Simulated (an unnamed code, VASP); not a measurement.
# Cross-check of Ca3Al2Si3O12 (glassy Ca3Al2Si3O12) between VASP and the unnamed code

Wanted: the spread between two codes on one cell, functional and k mesh. Of the first pair: The structure shown is the start of the unnamed-code relaxation below; VASP solves that cell, so the two are compared at the walk's first step.

Main program and level: unnamed code; plane waves, with VASP 6.6.1 beside it; PBE.

## 1. Starting point

The cell holds 100 atoms: 10 Al, 15 Ca, 60 O and 15 Si. Its edges and angles: a = 10.886 Å, b = 10.886 Å, c = 10.886 Å, α = 90.0°, β = 90.0°, γ = 90.0°. As first built, before any earlier steps moved the atoms or strained the cell (in the runner's words): 100 atoms (10 Al, 15 Ca, 60 O, 15 Si) placed at random at 2.84 g/cm^3, melted at 4500 K for 20 ps at fixed volume with the Morse and Coulomb pair potential with partial charges (Pedone, Malavasi, Menziani, Cormack and Segre, J. Phys. Chem. B 110, 11780 (2006)). Quenched from 4500 K to 300 K at 20 K/ps and fixed volume, held 20 ps at zero pressure.

## 2. The unnamed code: relaxation, PBE

The unnamed code runs on its default PAW (the set named soft_2) files.

The two programs are compared at the cell with which this relaxation starts, whose forces are those of its first step.

File input.yaml:

```yaml
crystal:
  lattice:
    - [10.88567, 0.0, 0.0]
    - [0.0, 10.88567, 0.0]
    - [0.0, 0.0, 10.88567]
  atoms:
    - { symbol: Al, position: [0.85206, 0.04978, 0.03734] }
    - { symbol: Al, position: [0.03611, 0.32886, 0.77451] }
    - { symbol: Al, position: [0.54317, 0.05593, 0.57375] }
    - { symbol: Al, position: [0.93863, 0.71368, 0.21455] }
    - { symbol: Al, position: [0.14341, 0.03497, 0.71066] }
    - { symbol: Al, position: [0.20846, 0.6971, 0.43798] }
    - { symbol: Al, position: [0.68432, 0.72998, 0.82793] }
    - { symbol: Al, position: [0.68644, 0.97362, 0.80137] }
    - { symbol: Al, position: [0.03272, 0.24064, 0.03467] }
    - { symbol: Al, position: [0.77741, 0.22384, 0.84732] }
    - { symbol: Ca, position: [0.20772, 0.95254, 0.01436] }
    - { symbol: Ca, position: [0.44326, 0.78318, 0.3507] }
    - { symbol: Ca, position: [0.02477, 0.15333, 0.32012] }
    - { symbol: Ca, position: [0.15981, 0.44458, 0.26263] }
    - { symbol: Ca, position: [0.52454, 0.02447, 0.05808] }
    - { symbol: Ca, position: [0.24474, 0.45868, 0.86908] }
    - { symbol: Ca, position: [0.44257, 0.66365, 0.92822] }
    - { symbol: Ca, position: [0.7285, 0.56096, 0.4041] }
    - { symbol: Ca, position: [0.40081, 0.52546, 0.63539] }
    - { symbol: Ca, position: [0.43756, 0.47721, 0.18329] }
    - { symbol: Ca, position: [0.10974, 0.66977, 0.70063] }
    - { symbol: Ca, position: [0.44532, 0.80787, 0.66912] }
    - { symbol: Ca, position: [0.88876, 0.17127, 0.58465] }
    - { symbol: Ca, position: [0.23164, 0.26311, 0.5576] }
    - { symbol: Ca, position: [0.7342, 0.46311, 0.68655] }
    - { symbol: O, position: [0.761, 0.37536, 0.19419] }
    - { symbol: O, position: [0.29494, 0.64896, 0.78169] }
    - { symbol: O, position: [0.95548, 0.95576, 0.97] }
    - { symbol: O, position: [0.10571, 0.40964, 0.63409] }
    - { symbol: O, position: [0.24761, 0.86793, 0.38384] }
[... 64 atom lines left out ...]
    - { symbol: Si, position: [0.63816, 0.29678, 0.2051] }
    - { symbol: Si, position: [0.71705, 0.87063, 0.49504] }
    - { symbol: Si, position: [0.21856, 0.66798, 0.13365] }
    - { symbol: Si, position: [0.98994, 0.86475, 0.47325] }
    - { symbol: Si, position: [0.95381, 0.86553, 0.85549] }
    - { symbol: Si, position: [0.66276, 0.73421, 0.13325] }
kpoints:
  mp_grid: { grid: [1, 1, 1] }
hamiltonian:
  xc: pbe
scf:
  occupations: { method: fixed }
output:
  forces: true
relax:
  f_tol: 0.05
  max_steps: 150
  cell: {}
```

Run with:

```
> dft run input.yaml --threads 4 --pin off --max-ram 8192MiB --backend cpu --events-out ev --progress --plain --runs-dir out
```

Numbers of over 12 decimals in the logs are rounded to 6 here.

What it wrote:

```text
Engine: dft, aarch64-unknown-linux-gnu
Pseudopotentials: kind: paw
Pseudopotential: Al, paw, valence charge 3, recommended cutoff 420 eV (normal), Al.paw
Pseudopotential: Ca, paw, valence charge 10, recommended cutoff 420 eV (normal), Ca.paw
Pseudopotential: O, paw, valence charge 6, recommended cutoff 420 eV (normal), O.paw
Pseudopotential: Si, paw, valence charge 4, recommended cutoff 420 eV (normal), Si.paw
Functional definition: PBE
  parameter kappa = 0.804
  parameter beta = 0.066725
  exchange = pbe_x(kappa = kappa, mu = beta*pi^2/3)
  correlation = pbe_c(beta = beta)
Crystal: 100 atoms, lattice volume = 1289.928 Å³
Basis set: ecut = 420 eV, 25269 PW (Γ), exchange–correlation on 150×150×150 points (8 copies of the dense FFT grid, shifted against one another)
Bands: 400, of which v1, the nominal top of the filled ones, is band 300 counted from 1 (299 counted from 0)
Symmetry: 1 space group operations
Space group: P1 (ITA 1), of the structure as read, at distance tolerance 1.1e-4 Å
k-points: 1
Non-local potential: Al, projectors of the file, l = 0: 2, l = 1: 2, l = 2: 1
Non-local potential: Ca, projectors of the file, l = 0: 3, l = 1: 2, l = 2: 2
Non-local potential: O, projectors of the file, l = 0: 2, l = 1: 2, l = 2: 1
Non-local potential: Si, projectors of the file, l = 0: 2, l = 1: 2, l = 2: 2
PAW form: soft (Blöchl's): semilocal exchange-correlation on the pseudo side does not see the compensation charge
PAW one-centre angular grid: Al, 110 points (default); XC on 64 Gauss nodes
PAW one-centre angular grid: Ca, 110 points (default); XC on 64 Gauss nodes
PAW one-centre angular grid: O, 110 points (default); XC on 64 Gauss nodes
PAW one-centre angular grid: Si, 110 points (default); XC on 64 Gauss nodes
Initial density: superposition of atomic densities (neutral atoms: chi_scale 0, normalization atom), corrected by the library's trained network
Initial wavefunctions: pseudopotential atomic-orbital guess
Functional: x = pbe(κ = 0.804, μ = 0.219515), c = pbe(β = 0.066725)
SCF iter   1: F=—  HF=-76343.252831 eV  |F-HF|=—  |Δ(HF+E_count)|=         —  Δρ=2.23e-3  dr2=8.70e-2  ethr=1.77e-3  ⟨swp⟩=6.0  Hψ=1374  notcnv=0  defer=98
preconditioner: auto → Resta (q_TF=auto, 2.402 Å⁻¹)  ε∞=3.2  [insulator: Δε(μ)=3.223 eV  Ē_g=16.505 eV  n_scr=304 (ndim 8)  ℏωp=24.7 eV  f_vac=0.073  ε∞_Penn≈3.2]
SCF iter   2: F=—  HF=-76343.256348 eV  |F-HF|=—  |Δ(HF+E_count)|=   3.52e-3  Δρ=1.14e-3  dr2=1.79e-2  ethr=1.45e-5  ⟨swp⟩=4.0  Hψ=597  notcnv=0  defer=98
SCF iter   3: F=—  HF=-76343.258707 eV  |F-HF|=—  |Δ(HF+E_count)|=   2.36e-3  Δρ=5.04e-4  dr2=5.38e-3  ethr=2.99e-6  ⟨swp⟩=4.0  Hψ=492  notcnv=0  defer=90
automatic band count: iteration 3 solves 392 bands in place of 400: the levels show a gap, and the empty bands left out lie too high to hold charge; the band table lists the bands solved (type scf.n_extra_bands for more)
SCF iter   4: F=—  HF=-76343.259053 eV  |F-HF|=—  |Δ(HF+E_count)|=   3.46e-4  Δρ=1.90e-4  dr2=4.82e-4  ethr=8.97e-7  ⟨swp⟩=4.0  Hψ=493  notcnv=0  defer=90
SCF iter   5: F=—  HF=-76343.259092 eV  |F-HF|=—  |Δ(HF+E_count)|=   3.92e-5  Δρ=1.00e-4  dr2=1.21e-4  ethr=8.03e-8  ⟨swp⟩=2.0  Hψ=488  notcnv=0  defer=90
SCF iter   6: F=—  HF=-76343.259113 eV  |F-HF|=—  |Δ(HF+E_count)|=   2.06e-5  Δρ=3.64e-5  dr2=1.54e-5  ethr=2.01e-8  ⟨swp⟩=2.0  Hψ=494  notcnv=0  defer=90
SCF iter   7: F=—  HF=-76343.256434 eV  |F-HF|=—  |Δ(HF+E_count)|=   2.68e-3  Δρ=1.52e-5  dr2=2.50e-6  ethr=2.57e-9  ⟨swp⟩=2.0  Hψ=689  notcnv=0  defer=90
SCF iter   8: F=—  HF=-76343.256435 eV  |F-HF|=—  |Δ(HF+E_count)|=   1.25e-6  Δρ=6.53e-6  dr2=5.19e-7  ethr=4.17e-10  ⟨swp⟩=2.0  Hψ=512  notcnv=0  defer=90
SCF iter   9: F=—  HF=-76343.256435 eV  |F-HF|=—  |Δ(HF+E_count)|=   4.59e-7  Δρ=2.96e-6  dr2=1.06e-7  ethr=8.66e-11  ⟨swp⟩=2.0  Hψ=488  notcnv=0  defer=90
SCF iter  10: F=-76343.256436 eV  HF=-76343.256436 eV  |F-HF|=8.11e-9  |Δ(HF+E_count)|=   3.54e-8  Δρ=1.11e-6  dr2=1.44e-8  ethr=1.67e-11  ⟨swp⟩=4.0  Hψ=1043  notcnv=0
SCF 1 converged in 10 iterations: F = -76343.256436 eV  dr2 = 1.44e-8
  greatest PAW one-centre occupation: 0.995 electrons in one spin orbital (limit 2), on the Ca atom at site 23 (counted from 0), in its partial waves of l = 0
relax step   1: F+E_penalty+E_count = -76343.25643552 eV  Δ(F+E_penalty+E_count) = +0.000e0 eV  max|allowed force component| = 4.083e0 eV/Å  Δτ_max = 0.0000 Å  P = +7.352 GPa  Ω = 1289.928 Å³  (10 SCF iters, dr2 threshold 1.00e-7 eV, accepted)
Crystal: 100 atoms, lattice volume = 1293.937 Å³
Basis set: ecut = 420 eV, 25359 PW (Γ), exchange–correlation on 150×150×150 points (8 copies of the dense FFT grid, shifted against one another)
Initial density: handed on by an earlier stage of this run
Initial wavefunctions: those handed on with the density
iter 1 solved again at ethr=3.36e-4 eV; its pass at ethr=3.10e-3 eV (dr2=2.01e0 eV) is discarded
[...]
0.017606       0.005601      -0.010136
        0.005601       0.039301       0.009136
       -0.010137       0.009138       0.007515
  P = ⅓ Tr σ = 0.0215 GPa (0.215 kbar)
--- Relaxed structure (28 steps of the walk, 26 accepted, 2 SCFs on fresh bases) ---
  F+E_penalty+E_count = -76352.99750026 eV   max|allowed force component| = 1.492e-2 eV/Å   (the final SCF, on the basis selected at the relaxed cell)
  cell:  # Å, volume = 1353.6002 Å³
    - [11.106356, 0.080274, -0.159683]
    - [0.080274, 11.156137, 0.084625]
    - [-0.159683, 0.084625, 10.928110]
  atoms:
    - { symbol: Al, position: [0.869849, 0.038466, 0.053317] }
    - { symbol: Al, position: [0.031527, 0.289977, 0.750561] }
    - { symbol: Al, position: [0.544564, 0.079282, 0.559699] }
    - { symbol: Al, position: [0.923058, 0.706223, 0.204064] }
    - { symbol: Al, position: [0.165629, 0.028829, 0.715650] }
    - { symbol: Al, position: [0.211134, 0.718704, 0.436355] }
    - { symbol: Al, position: [0.626219, 0.706861, 0.847465] }
    - { symbol: Al, position: [0.719203, 0.970963, 0.837056] }
    - { symbol: Al, position: [0.030638, 0.255345, 0.036580] }
    - { symbol: Al, position: [0.784371, 0.228627, 0.856509] }
    - { symbol: Ca, position: [0.207297, 0.979432, 0.018754] }
    - { symbol: Ca, position: [0.445304, 0.779201, 0.330958] }
    - { symbol: Ca, position: [0.024390, 0.147236, 0.351483] }
    - { symbol: Ca, position: [0.150782, 0.464943, 0.264956] }
    - { symbol: Ca, position: [0.545096, 0.032273, 0.094843] }
    - { symbol: Ca, position: [0.253418, 0.413670, 0.878193] }
    - { symbol: Ca, position: [0.377169, 0.659422, 0.920649] }
    - { symbol: Ca, position: [0.724555, 0.582187, 0.395919] }
    - { symbol: Ca, position: [0.398373, 0.545579, 0.627372] }
    - { symbol: Ca, position: [0.436249, 0.467797, 0.167771] }
    - { symbol: Ca, position: [0.092478, 0.644557, 0.699123] }
    - { symbol: Ca, position: [0.488290, 0.826702, 0.635315] }
    - { symbol: Ca, position: [0.864118, 0.092089, 0.618502] }
    - { symbol: Ca, position: [0.251659, 0.270598, 0.539392] }
    - { symbol: Ca, position: [0.784957, 0.465583, 0.680950] }
    - { symbol: O, position: [0.772827, 0.366425, 0.174425] }
    - { symbol: O, position: [0.261739, 0.581203, 0.775648] }
    - { symbol: O, position: [0.991235, 0.947920, 0.997855] }
    - { symbol: O, position: [0.100525, 0.389431, 0.642668] }
    - { symbol: O, position: [0.250058, 0.881286, 0.373659] }
    - { symbol: O, position: [0.615592, 0.860146, 0.810624] }
    - { symbol: O, position: [0.124672, 0.160005, 0.138874] }
    - { symbol: O, position: [0.403217, 0.391039, 0.478198] }
    - { symbol: O, position: [0.059658, 0.144406, 0.693349] }
    - { symbol: O, position: [0.264989, 0.554861, 0.076514] }
    - { symbol: O, position: [0.828637, 0.167130, 0.417952] }
    - { symbol: O, position: [0.843310, 0.808460, 0.515428] }
    - { symbol: O, position: [0.587145, 0.369101, 0.321812] }
    - { symbol: O, position: [0.584575, 0.680144, 1.000186] }
    - { symbol: O, position: [0.106499, 0.899104, 0.793231] }
    - { symbol: O, position: [0.252423, 0.665711, 0.279951] }
    - { symbol: O, position: [0.988739, -0.010355, 0.476392] }
    - { symbol: O, position: [0.576334, 0.622733, 0.235779] }
    - { symbol: O, position: [0.470128, 0.068068, 0.698121] }
    - { symbol: O, position: [0.262484, 0.790277, 0.053929] }
    - { symbol: O, position: [0.00231324, 0.378158, 0.133291] }
    - { symbol: O, position: [0.281285, 0.060539, 0.833708] }
    - { symbol: O, position: [-0.034530, 0.519144, 0.800670] }
    - { symbol: O, position: [0.625403, 0.462745, 0.538030] }
[...]
- { symbol: O, position: [0.761665, 0.632129, 0.815206] }
    - { symbol: O, position: [0.240253, 0.033750, 0.573849] }
    - { symbol: O, position: [0.547461, 0.847856, 0.165511] }
    - { symbol: O, position: [0.907166, 0.497205, 0.522465] }
    - { symbol: O, position: [0.884841, 0.062720, 0.211588] }
    - { symbol: O, position: [0.773306, 0.744136, 0.153925] }
    - { symbol: O, position: [0.477628, 0.187896, 0.911762] }
    - { symbol: O, position: [0.349110, 0.082624, 0.137163] }
    - { symbol: Si, position: [0.890889, 0.605224, 0.887068] }
    - { symbol: Si, position: [0.293117, 1.001206, 0.440135] }
    - { symbol: Si, position: [0.545619, 0.358693, 0.471828] }
    - { symbol: Si, position: [0.780063, 0.080239, 0.313478] }
    - { symbol: Si, position: [0.044327, 0.448272, 0.509386] }
    - { symbol: Si, position: [0.391378, 0.150120, 0.789002] }
    - { symbol: Si, position: [0.880484, 0.460742, 0.143550] }
    - { symbol: Si, position: [0.538851, 0.320035, 0.947801] }
    - { symbol: Si, position: [0.264521, 0.177231, 0.205673] }
    - { symbol: Si, position: [0.654044, 0.296459, 0.214169] }
    - { symbol: Si, position: [0.712865, 0.871691, 0.474808] }
    - { symbol: Si, position: [0.206283, 0.680689, 0.132029] }
    - { symbol: Si, position: [0.977390, 0.847556, 0.457059] }
    - { symbol: Si, position: [0.980462, 0.877132, 0.865395] }
    - { symbol: Si, position: [0.626472, 0.726545, 0.138033] }
```

It took 5.2 min on 4 threads of Arm Neoverse V2, shared host; peak memory 1.6 GiB.

The column dr2 measures how far the density is from self-consistency, as an energy; F and HF (Harris–Foulkes) agree once it is small.

## 3. VASP: single point, PBE, start cell, pair 1

The same cell, functional and mesh now go to VASP, with its own data sets.

Lines of VASP's logs that name or quote its potential files are left out.

File INCAR:

```
SYSTEM = Ca3Al2Si3O12
PREC = Accurate
ENCUT = 520
EDIFF = 1E-06
NELM = 120
ISMEAR = 0
SIGMA = 0.01
LREAL = Auto
ALGO = Normal
GGA = PE
NBANDS = 376
LORBIT = 11
LWAVE = .FALSE.
LCHARG = .FALSE.
ISIF = 2
LASPH = .TRUE.
GGA_COMPAT = .FALSE.
EFERMI = MIDGAP
NCORE = 2
```

File POSCAR:

```
Ca3Al2Si3O12
1.0
   10.8856700000      0.0000000000      0.0000000000
    0.0000000000     10.8856700000      0.0000000000
    0.0000000000      0.0000000000     10.8856700000
Al Ca O Si
10 15 60 15
Direct
    0.8520559598      0.0497810424      0.0373426716
    0.0361116955      0.3288635426      0.7745136496
    0.5431728134      0.0559267367      0.5737543027
    0.9386284905      0.7136813811      0.2145481169
    0.1434087199      0.0349725832      0.7106590591
    0.2084575410      0.6970999488      0.4379794721
    0.6843216816      0.7299780353      0.8279325021
    0.6864437375      0.9736194465      0.8013654649
    0.0327219179      0.2406374619      0.0346694324
    0.7774073622      0.2238355563      0.8473157830
    0.2077226298      0.9525366835      0.0143583261
    0.4432616458      0.7831764145      0.3506995895
    0.0247665050      0.1533300201      0.3201181002
    0.1598064244      0.4445844858      0.2626296774
    0.5245428164      0.0244725405      0.0580763518
    0.2447437778      0.4586764067      0.8690783388
    0.4425726666      0.6636523062      0.9282203117
    0.7284990267      0.5609576627      0.4041000692
    0.4008113419      0.5254614553      0.6353857870
    0.4375568982      0.4772145398      0.1832868349
    0.1097406039      0.6697704413      0.7006275222
    0.4453193970      0.8078694283      0.6691182077
    0.8887555842      0.1712710380      0.5846493601
    0.2316439870      0.2631073696      0.5575954443
    0.7342037743      0.4631134326      0.6865539742
    0.7610004713      0.3753558577      0.1941910787
    0.2949382078      0.6489632701      0.7816882195
    0.9554763281      0.9557611061      0.9700000092
    0.1057077791      0.4096394618      0.6340905061
    0.2476099312      0.8679300401      0.3838440813
[... 64 atom lines left out ...]
    0.6381600765      0.2967754856      0.2051045090
    0.7170527859      0.8706308385      0.4950361347
    0.2185625690      0.6679790955      0.1336527747
    0.9899436599      0.8647515495      0.4732460198
    0.9538135916      0.8655323926      0.8554916693
    0.6627612265      0.7342129607      0.1332485736
```

File KPOINTS:

```
Automatic mesh
0
Gamma
1 1 1
0 0 0
```

The projector-augmented-wave data sets are Al, Ca_sv, O and Si (PBE family, release 64).

Run with:

```
> mpirun -np 8 vasp_gam
```

What it wrote:

```text
[banner, memory and clock lines left out]
running    8 mpi-ranks, on    1 nodes
[...]
LDA part: xc-table for (Slater+PW92), standard interpolation
 POSCAR, INCAR and KPOINTS ok, starting setup
[...]
entering main loop
       N       E                     dE             d eps       ncg     rms          rms(c)
DAV:   1     0.727896466857E+04    0.72790E+04   -0.35007E+05   752   0.164E+03
DAV:   2    -0.496980668544E+02   -0.73287E+04   -0.70833E+04   912   0.459E+02
DAV:   3    -0.802727163230E+03   -0.75303E+03   -0.74806E+03   904   0.159E+02
DAV:   4    -0.834422680071E+03   -0.31696E+02   -0.31561E+02   984   0.302E+01
[...]
DAV:  18    -0.726900768557E+03    0.73656E-06   -0.26087E-05  1000   0.921E-03    0.944E-03
DAV:  19    -0.726900766705E+03    0.18511E-05   -0.42423E-06   800   0.684E-03    0.421E-03
DAV:  20    -0.726900766558E+03    0.14732E-06   -0.36375E-06   784   0.412E-03
   1 F= -.72690077E+03 E0= -.72690077E+03  d E =0.000000E+00
```

Hardware: 8 MPI ranks of Intel Xeon 6975P-C (Granite Rapids), shared host.

OUTCAR, selected parts (step 3):

```text
  Total       66.7695684     53.7964602     63.8241012     -5.2466368      4.2251799     -1.7360040
  in kB       82.9322900     66.8188180     79.2738218     -6.5166755      5.2479573     -2.1562336
  external PRESSURE =      76.3416433 kB  Pullay stress =       0.0000000 kB

 POSITION                                       TOTAL-FORCE (eV/Angst)
 -----------------------------------------------------------------------------------
      9.27520      0.54190      0.40650        -1.637537      0.926083      0.270357
      0.39310      3.57990      8.43110         0.040103      0.032723     -0.263691
      5.91280      0.60880      6.24570        -2.390275      1.748347      0.024018
     10.21760      7.76890      2.33550         0.888983      0.069101      1.594162
      1.56110      0.38070      7.73600         0.038798      1.118946     -1.152679
[...]
10.87610      0.09630      5.20300         0.641517      2.407818      0.172944
      6.42940      6.76830      2.16100        -0.767885     -2.024904      1.357842
      4.95420      0.95080      7.77690         4.130664     -3.471659     -3.930644
      3.14680      8.38370      0.69000         2.134509      2.826068     -2.252062
      0.02180      3.85000      1.68740         1.104792     -1.915737      0.243003
      2.74780      0.69330      9.01590         0.677430     -0.939409      1.371602
      0.28320      5.49070      9.12470         1.143089      0.000646     -1.087862
      6.59020      4.75580      5.78850         1.955696      1.998821      1.053289
[...]
-----------------------------------------------------------------------------------
    total drift:                                0.024048      0.010533     -0.009749

  FREE ENERGIE OF THE ION-ELECTRON SYSTEM (eV)
  ---------------------------------------------------
  free  energy   TOTEN  =      -726.9007665582 eV

  energy  without entropy=     -726.9007665582  energy(sigma->0) =     -726.90076656

[... 3 further parts left out ...]
[key lines of the parts left out:]
E-fermi :   4.7913
```

The run ends at a pressure of 7.63 GPa, with forces up to 6.7 eV/Å.

(Continued in part 2 of 2.)

[Lines on the potential files, build, host, timing and source positions are cut from VASP's logs without a mark.]

[Logs are printed without paths, hosts, clocks, repeated set-up lines and the standing remarks that a program may print on its own settings, such as how far it seeks lower states.]

[Hosts, paths, dates, database ids (printed as entryN), source tags and the programs' standing remarks are cut or masked in the printed files.]

[VASP runs that did not converge can be left out without a line of their own.]
